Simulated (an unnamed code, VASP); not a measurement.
# Cross-check of CePd3 between VASP and the unnamed code, part 2 of 2

One calculation is typed for both programs; each brings its own data sets and cutoff. How far apart do they land? The cell is taken from a series of VASP runs on this material, whose earlier steps may have relaxed, scaled or displaced it; both programs get it as it stands.

VASP 6.6.1 and the unnamed code.

So far: The structure; VASP: relaxation of cell and atoms, PBEsol.

In doubt: a part-filled 4f shell, where there is one, can sit in one of many states, so energies may not be the lowest and differences between runs may mislead; derivatives with an open 4f shell can jump between states, which bears on forces and vibrations.

## (3) the unnamed code: relaxation of cell and atoms, PBEsol

Level of this step: the unnamed code beside VASP: Kohn-Sham DFT, plane waves, PBEsol (unnamed code).

The unnamed code runs on its default PAW (the set named soft_2) files.

The same cell, functional, mesh and smearing now go to the unnamed code, which takes its cutoff from its data sets.

Contents of input.yaml:

```yaml
crystal:
  lattice:
    - [4.0871255735, 0.0, 0.0]
    - [0.0, 4.0871255735, 0.0]
    - [0.0, 0.0, 4.0871255735]
  atoms:
    - { symbol: Ce, position: [0.0, 0.0, 0.0], spin: 1.0 }
    - { symbol: Pd, position: [0.5, 0.5, 0.0] }
    - { symbol: Pd, position: [0.0, 0.5, 0.5] }
    - { symbol: Pd, position: [0.5, 0.0, 0.5] }
hamiltonian:
  xc: pbesol
  pseudopotentials: { kind: paw }
magnetization:
  spin_polarized: true
kpoints:
  mp_grid: { grid: [8, 8, 8] }
scf:
  occupations: { method: methfessel_paxton, width: 0.15 }
relax:
  f_tol: 0.01
  max_steps: 60
  cell: { stress_tol: 0.05 }
output:
  forces: true
  stress: true
```

On the command line:

```
$ dft run input.yaml --threads 4 --pin off --max-ram 9216MiB --backend cpu --events-out ev --progress --plain --runs-dir out
```

Numbers of over 12 decimals in the logs are rounded to 6 here.

The program printed:

```text
band count auto-derived: 43 (N_el = 66.0; filled up to band 33; 41 by the electrons, moments and atoms)
Engine: dft, x86_64-unknown-linux-gnu
Pseudopotentials: kind: paw
Pseudopotential: Ce, paw, valence charge 12, recommended cutoff 420 eV (normal), Ce.paw
Pseudopotential: Pd, paw, valence charge 18, recommended cutoff 420 eV (normal), Pd.paw
Functional definition: PBEsol
  exchange = pbesol_x
  correlation = pbesol_c
Crystal: 4 atoms, lattice volume = 68.274 Å³
Basis set: ecut = 420 eV, 1357 PW (Γ), exchange–correlation on 60×60×60 points (8 copies of the dense FFT grid, shifted against one another)
Bands: 43, of which v1, the nominal top of the filled ones, is band 33 counted from 1 (32 counted from 0)
Symmetry: 48 space group operations
Space group: Pm-3m (ITA 221), of the structure as read, at distance tolerance 4.1e-5 Å
Magnetic group: BNS 221.92 (UNI 1594), of the structure as read, at distance tolerance 4.1e-5 Å
k-points: 35 of 512
Non-local potential: Ce, projectors of the file, l = 0: 3, l = 1: 2, l = 2: 2, l = 3: 3
Non-local potential: Pd, projectors of the file, l = 0: 2, l = 1: 2, l = 2: 2, l = 3: 1
PAW form: soft (Blöchl's): semilocal exchange-correlation on the pseudo side does not see the compensation charge
PAW frozen core: Ce, regenerated for the run's functional, and the local potential with it (the file was generated under x = pbe(κ = 0.804, μ = 0.219515), c = pbe(β = 0.066725))
PAW frozen core: Pd, regenerated for the run's functional, and the local potential with it (the file was generated under x = pbe(κ = 0.804, μ = 0.219515), c = pbe(β = 0.066725))
PAW one-centre angular grid: Ce, 590 points (default); XC on 64 Gauss nodes
PAW one-centre angular grid: Pd, 590 points (default); XC on 64 Gauss nodes
Initial density: superposition of atomic densities (chi_scale 0.1, normalization cell, long waves kept (reshape's long-wave potential 0.00 eV rms))
Starting moments: Σ|m| = 1 μB on 1 of 4 sites
Initial wavefunctions: pseudopotential atomic-orbital guess
Functional: x = pbesol(κ = 0.804, μ = 0.123457), c = pbesol(β = 0.046)
SCF iter   1: F=—  HF=-27222.011700 eV  |F-HF|=—  |Δ(HF+E_count)|=         —  Δρ=1.53e-1 (↑1.52e-1 ↓1.53e-1)  dr2=7.86e1  dr2_m=4.56e-1  M=0.050 μB ∫|m|=0.188 μB  β_m=0.30  ethr=3.10e-3  ⟨swp⟩=5.0  Hψ=9878  notcnv=0
Mixer restart at iter 1: flushing history
preconditioner: auto → Kerker (q_TF=auto, 2.713 Å⁻¹)  [metal: Δε(μ)=0.026 eV  Ē_g=7.043 eV  σ=0.150 eV  W_gap=0.10  n_scr=26 (ndim 8)  ℏωp=28.4 eV  f_vac=0.001  D(μ)=1.77/eV (n_scr^D=6)]
spin=Collinear: Kerker preconditioning applied to the charge; magnetization (m = ρ↑ − ρ↓) channel mixes plain (no charge-response kernel on spin).
SCF iter   2: F=—  HF=-27210.326671 eV  |F-HF|=—  |Δ(HF+E_count)|=    1.17e1  Δρ=6.49e-2 (↑6.49e-2 ↓6.39e-2)  dr2=1.03e1  dr2_m=2.11e-1  M=0.052 μB ∫|m|=0.164 μB  β_m=0.39  ethr=3.10e-3  ⟨swp⟩=3.0  Hψ=7001  notcnv=0  defer=64
SCF iter   3: F=—  HF=-27208.159613 eV  |F-HF|=—  |Δ(HF+E_count)|=         —  Δρ=2.67e-2 (↑2.34e-2 ↓2.67e-2)  dr2=8.18e-1  dr2_m=3.29e-2  M=0.131 μB ∫|m|=0.197 μB  β_m=0.39  ethr=3.10e-3  ⟨swp⟩=3.2  Hψ=6232  notcnv=0  defer=5
Mixer restart at iter 3: flushing history
SCF iter   4: F=—  HF=-27208.043286 eV  |F-HF|=—  |Δ(HF+E_count)|=   1.16e-1  Δρ=1.72e-2 (↑1.43e-2 ↓1.72e-2)  dr2=3.25e-1  dr2_m=1.17e-2  M=0.142 μB ∫|m|=0.205 μB  β_m=0.68  ethr=1.24e-3  ⟨swp⟩=2.2  Hψ=3642  notcnv=0  defer=5
SCF iter   5: F=—  HF=-27207.996309 eV  |F-HF|=—  |Δ(HF+E_count)|=   4.70e-2  Δρ=2.83e-3 (↑2.83e-3 ↓2.46e-3)  dr2=2.75e-2  dr2_m=1.08e-4  M=0.156 μB ∫|m|=0.207 μB  β_m=0.84  ethr=4.92e-4  ⟨swp⟩=2.3  Hψ=5241  notcnv=0  defer=5
SCF iter   6: F=—  HF=-27208.003099 eV  |F-HF|=—  |Δ(HF+E_count)|=   6.79e-3  Δρ=2.19e-3 (↑2.19e-3 ↓1.36e-3)  dr2=7.64e-3  dr2_m=2.40e-4  M=0.168 μB ∫|m|=0.218 μB  β_m=0.92  ethr=4.16e-5  ⟨swp⟩=2.1  Hψ=5915  notcnv=0  defer=3
SCF iter   7: F=—  HF=-27208.004146 eV  |F-HF|=—  |Δ(HF+E_count)|=   1.05e-3  Δρ=6.85e-4 (↑6.85e-4 ↓4.80e-4)  dr2=1.82e-3  dr2_m=2.81e-5  M=0.174 μB ∫|m|=0.225 μB  β_m=0.96  ethr=1.16e-5  ⟨swp⟩=2.0  Hψ=5301  notcnv=0  defer=3
SCF iter   8: F=—  HF=-27208.003707 eV  |F-HF|=—  |Δ(HF+E_count)|=   4.40e-4  Δρ=3.11e-4 (↑2.36e-4 ↓3.11e-4)  dr2=1.82e-4  dr2_m=1.28e-6  M=0.179 μB ∫|m|=0.231 μB  β_m=0.98  ethr=2.76e-6  ⟨swp⟩=2.0  Hψ=4903  notcnv=0  defer=3
SCF iter   9: F=—  HF=-27208.003850 eV  |F-HF|=—  |Δ(HF+E_count)|=   1.44e-4  Δρ=1.44e-4 (↑6.26e-5 ↓1.44e-4)  dr2=1.64e-5  dr2_m=3.66e-6  M=0.179 μB ∫|m|=0.232 μB  β_m=0.99  ethr=2.75e-7  ⟨swp⟩=2.0  Hψ=5050  notcnv=0  defer=3
SCF iter  10: F=—  HF=-27207.972103 eV  |F-HF|=—  |Δ(HF+E_count)|=         —  Δρ=3.58e-3 (↑1.94e-3 ↓3.58e-3)  dr2=2.11e-3  dr2_m=4.70e-3  M=0.241 μB ∫|m|=0.296 μB  β_m=0.99  ethr=2.48e-8  ⟨swp⟩=2.0  Hψ=5112  notcnv=0  defer=3
Mixer restart at iter 10: flushing history
iteration 10: the input's own smearing fills from here on; a Gaussian of 0.15 eV has filled iterations ahead of it
SCF iter  11: F=—  HF=-27207.976313 eV  |F-HF|=—  |Δ(HF+E_count)|=   4.21e-3  S|Δr|=    0.00e0  Δρ=4.22e-3 (↑4.22e-3 ↓2.00e-3)  dr2=3.35e-2  dr2_m=7.81e-4  M=0.250 μB ∫|m|=0.332 μB  β_m=0.78  ethr=2.48e-8  ⟨swp⟩=3.7  Hψ=7826  notcnv=0  defer=3  recentre
SCF iter  12: F=—  HF=-27207.976872 eV  |F-HF|=—  |Δ(HF+E_count)|=   5.59e-4  S|Δr|=    0.00e0  Δρ=3.33e-3 (↑3.33e-3 ↓3.23e-3)  dr2=3.88e-2  dr2_m=9.21e-6  M=0.230 μB ∫|m|=0.300 μB  β_m=0.66  ethr=2.48e-8  ⟨swp⟩=4.1  Hψ=9046  notcnv=0  defer=2
SCF iter  13: F=—  HF=-27207.973451 eV  |F-HF|=—  |Δ(HF+E_count)|=   3.42e-3  S|Δr|=    0.00e0  Δρ=3.15e-4 (↑3.15e-4 ↓1.43e-4)  dr2=1.19e-4  dr2_m=9.29e-6  M=0.236 μB ∫|m|=0.318 μB  β_m=0.68  ethr=2.48e-8  ⟨swp⟩=3.1  Hψ=7869  notcnv=0  defer=2
SCF iter  14: F=—  HF=-27207.973434 eV  |F-HF|=—  |Δ(HF+E_count)|=   1.71e-5  S|Δr|=    0.00e0  Δρ=7.50e-5 (↑2.64e-5 ↓7.50e-5)  dr2=4.28e-6  dr2_m=8.45e-7  M=0.237 μB ∫|m|=0.319 μB  β_m=0.69  ethr=2.48e-8  ⟨swp⟩=2.0  Hψ=5569  notcnv=0  defer=2
SCF iter  15: F=—  HF=-27207.973433 eV  |F-HF|=—  |Δ(HF+E_count)|=   6.69e-7  S|Δr|=    0.00e0  Δρ=3.33e-5 (↑3.33e-5 ↓1.03e-5)  dr2=1.43e-6  dr2_m=1.50e-7  M=0.237 μB ∫|m|=0.320 μB  β_m=0.84  ethr=6.48e-9  ⟨swp⟩=2.2  Hψ=4475  notcnv=0  defer=2
SCF iter  16: F=—  HF=-27207.973433 eV  |F-HF|=—  |Δ(HF+E_count)|=   3.60e-8  S|Δr|=    0.00e0  Δρ=1.10e-5 (↑1.10e-5 ↓9.23e-6)  dr2=3.09e-7  dr2_m=2.81e-9  M=0.237 μB ∫|m|=0.320 μB  β_m=0.92  ethr=2.17e-9  ⟨swp⟩=1.9  Hψ=3583  notcnv=0  defer=2
SCF iter  17: F=-27207.973433 eV  HF=-27207.973433 eV  |F-HF|=2.24e-8  |Δ(HF+E_count)|=   2.72e-8  S|Δr|=    0.00e0  Δρ=2.79e-6 (↑2.79e-6 ↓2.74e-6)  dr2=2.26e-8  dr2_m=1.79e-10  M=0.237 μB ∫|m|=0.320 μB  ethr=1.52e-10  ⟨swp⟩=3.6  Hψ=8469  notcnv=0
SCF 1 converged in 17 iterations: F = -27207.973433 eV  dr2 = 2.26e-8
  greatest PAW one-centre occupation: 0.999 electrons in one spin orbital (limit 2), on the Pd atom at site 3 (counted from 0), in its partial waves of l = 0
relax step   1: F+E_penalty+E_count = -27207.97343284 eV  Δ(F+E_penalty+E_count) = +0.000e0 eV  max|allowed force component| = 6.153e-29 eV/Å  Δτ_max = 0.0000 Å  P = +0.153 GPa  Ω = 68.274 Å³  (17 SCF iters, dr2 threshold 1.00e-7 eV, accepted)
[...]
relax step   2: F+E_penalty+E_count = -27207.97329743 eV  Δ(F+E_penalty+E_count) = +1.354e-4 eV  max|allowed force component| = 4.273e-29 eV/Å  Δτ_max = 0.0000 Å  P = -0.290 GPa  Ω = 68.473 Å³  energy of the carried Pulay correction = -4.959e-5 eV  (7 SCF iters, dr2 threshold 5.83e-8 eV, rejected (line search))
[...]
relax step   3: F+E_penalty+E_count = -27207.97344828 eV  Δ(F+E_penalty+E_count) = -1.544e-5 eV  max|allowed force component| = 9.466e-30 eV/Å  Δτ_max = 0.0000 Å  P = -0.001 GPa  Ω = 68.342 Å³  energy of the carried Pulay correction = -1.710e-5 eV  (9 SCF iters, accepted)
[...]
relax step   4: F+E_penalty+E_count = -27207.97346908 eV  Δ(F+E_penalty+E_count) = -2.080e-5 eV  max|allowed force component| = 1.210e-29 eV/Å  Δτ_max = 0.0000 Å  P = -0.001 GPa  Ω = 68.342 Å³  stress off target by 1.04e-3 GPa  SCF on the basis re-selected at this cell (its energy is not comparable with the rows above)  (4 SCF iters)
basis re-selected at this cell: Δ(F+E_penalty+E_count) = -2.080e-5 eV, ΔP = -0.001 GPa vs the last step (what re-selecting the basis moved, of the pressure what is left beyond the Pulay correction that the steps carried, after the strain that the cell walked since its last selection, with what the two solves' SCF thresholds leave and, on support functions, any second-order correction that the steps lacked; it is no m [...]
SCF converged after 4 iterations
Stability not checked: this state was not tested for a lower state beside it, because cold or Methfessel-Paxton smearing, or corrected tetrahedra, fill the levels in a way that the test cannot read (fill_not_monotonic; see scf.lower_state_search)
Magnetization: 0.2370 μB (33.1185 up, 32.8815 down)
Absolute magnetization: 0.3208 μB (∫|ρ↑−ρ↓|, with the PAW one-centre terms)
Spin contamination: 0.0030 ħ² per cell (⟨S²⟩ above its minimum at these occupations)
Per-site moments (μB) at R_I (Å): [(0.264511, 1.192537), (-0.012722, 1.192537), (-0.012722, 1.192537), (-0.012722, 1.192537)]
Free energy (F): -27207.973469 eV
Harris-Foulkes:  -27207.973469 eV  (|F-HF|=1.09e-11)
Internal energy: -27208.001690 eV  (E = F + TS)
E sigma→0 (E₀):  -27207.980524 eV
Entropy (-TS):   0.028221 eV (7.055 meV/atom)
Fermi energy:    19.654859 eV
--- Per-component energies (eV) ---
  E_band       = -411.014058
  E_kinetic    = 1924.573813
  E_local      = -6240.156403  (includes V_loc(G=0)·N_el)
  E_nonlocal   = 609.552501
  E_hartree    = 2569.199165
  E_xc         = -730.438941
  E_vxc        = -888.039108  (∫ρ·V_xc dr)
  E_paw        = -16442.148487  (= ΣΔE_a)
  E_vpaw       = -955.343516  (= ΣTr[D̂ρ^β])
  E_aug_tail   = 0.000551  (compensation charges beyond the density's cutoff)
  E_ewald      = -8899.717758
  E_core_change = 1.133868  (= ΣΔE_core)
  E_smearing   = 0.028221  (= −TS)
  E_closure    = 0.000000  (closes the sum)
  Σ components = -27207.973469   (vs F -27207.973469, Δ=0.00e0)
--- Forces (eV/Å), atoms counted from 1 ---
  atom   1  Ce     0.00000000     0.00000000     0.00000000
  atom   2  Pd    -0.00000000     0.00000000    -0.00000000
  atom   3  Pd     0.00000000     0.00000000    -0.00000000
  atom   4  Pd    -0.00000000    -0.00000000    -0.00000000
  max |Σ_I F_I| component: 1.31e-29 eV/Å
--- Stress (GPa, compression-positive) ---
       -0.001042       0.000000       0.000000
        0.000000      -0.001042      -0.000000
        0.000000      -0.000000      -0.001042
  P = ⅓ Tr σ = -0.0010 GPa (-0.010 kbar)
--- Relaxed structure (3 steps of the walk, 2 accepted, 1 SCFs on fresh bases) ---
  F+E_penalty+E_count = -27207.97346908 eV   max|allowed force component| = 1.210e-29 eV/Å   (the final SCF, on the basis selected at the relaxed cell)
  cell:  # Å, volume = 68.3422 Å³
    - [4.088491, 0, 0]
    - [0, 4.088491, 0.0]
    - [0, 0.0, 4.088491]
  atoms:
    - { symbol: Ce, position: [0, 0, 0] }
    - { symbol: Pd, position: [0.5, 0.5, 0] }
    - { symbol: Pd, position: [0, 0.5, 0.5] }
    - { symbol: Pd, position: [0.5, 0, 0.5] }
```

Elapsed: 12 s, on 4 threads of AMD EPYC 7B13 (Zen 3), shared host; peak memory 0.58 GiB; 41 s of CPU time.

## (4) Side by side

Known differences besides the potentials themselves: both relaxations stop at a tolerance, which leaves soft axes loose, and VASP keeps its plane-wave basis; the data sets hold 66 valence electrons in the unnamed code (default PAW (the set named soft_2) files) and 42 in VASP; the cutoff is 420 eV in the unnamed code and 450 eV in VASP; the unnamed code makes its cores anew for this functional, VASP keeps those of its PBE data sets; VASP leaves aspherical gradient terms in its spheres out (LASPH is not set), the unnamed code keeps them; the unnamed code adds a Pulay correction to the stress that steers its cell, VASP none; site moments are counted in spheres of each program's own size. Total energies have different zeros and are not compared.

The two programs side by side:

| quantity | unnamed code | VASP | difference |
| --- | --- | --- | --- |
| volume (Å³) | 68.34 | 68.25 | +0.13 % |
| edge a after relaxation, in the typed setting (Å) | 4.088 | 4.087 | +0.04 % |
| total moment (μB) | 0.24 | 0.24 | 0.00 |
| moment on Ce1 (μB) | 0.27 | 0.27 | -0.01 |

The walks stopped with 0.00 GPa left in the unnamed code and 0.01 GPa in VASP; each walk ends within a tolerance, so the volume difference is uncertain by about these residues over the bulk modulus, most in soft cells.

## (5) What came out

| Quantity | Value |
| --- | --- |
| difference in volume (relaxation of cell and atoms, PBEsol) | 0.13 % |

**Reading.** The difference in volume is 0.13 % (relaxation of cell and atoms, PBEsol), within the 1.2 % picked in this series as the mark of a large difference, as far as the stopping tolerances let one tell. How closely two codes agree says nothing of how well the functional describes the real material.

[Lines on the potential files, build, host, timing and source positions are cut from VASP's logs without a mark.]

[Logs are printed without paths, hosts, clocks, repeated set-up lines and the standing remarks that a program may print on its own settings, such as how far it seeks lower states.]

[Hosts, paths, dates, database ids (printed as entryN), source tags and the programs' standing remarks are cut or masked in the printed files.]
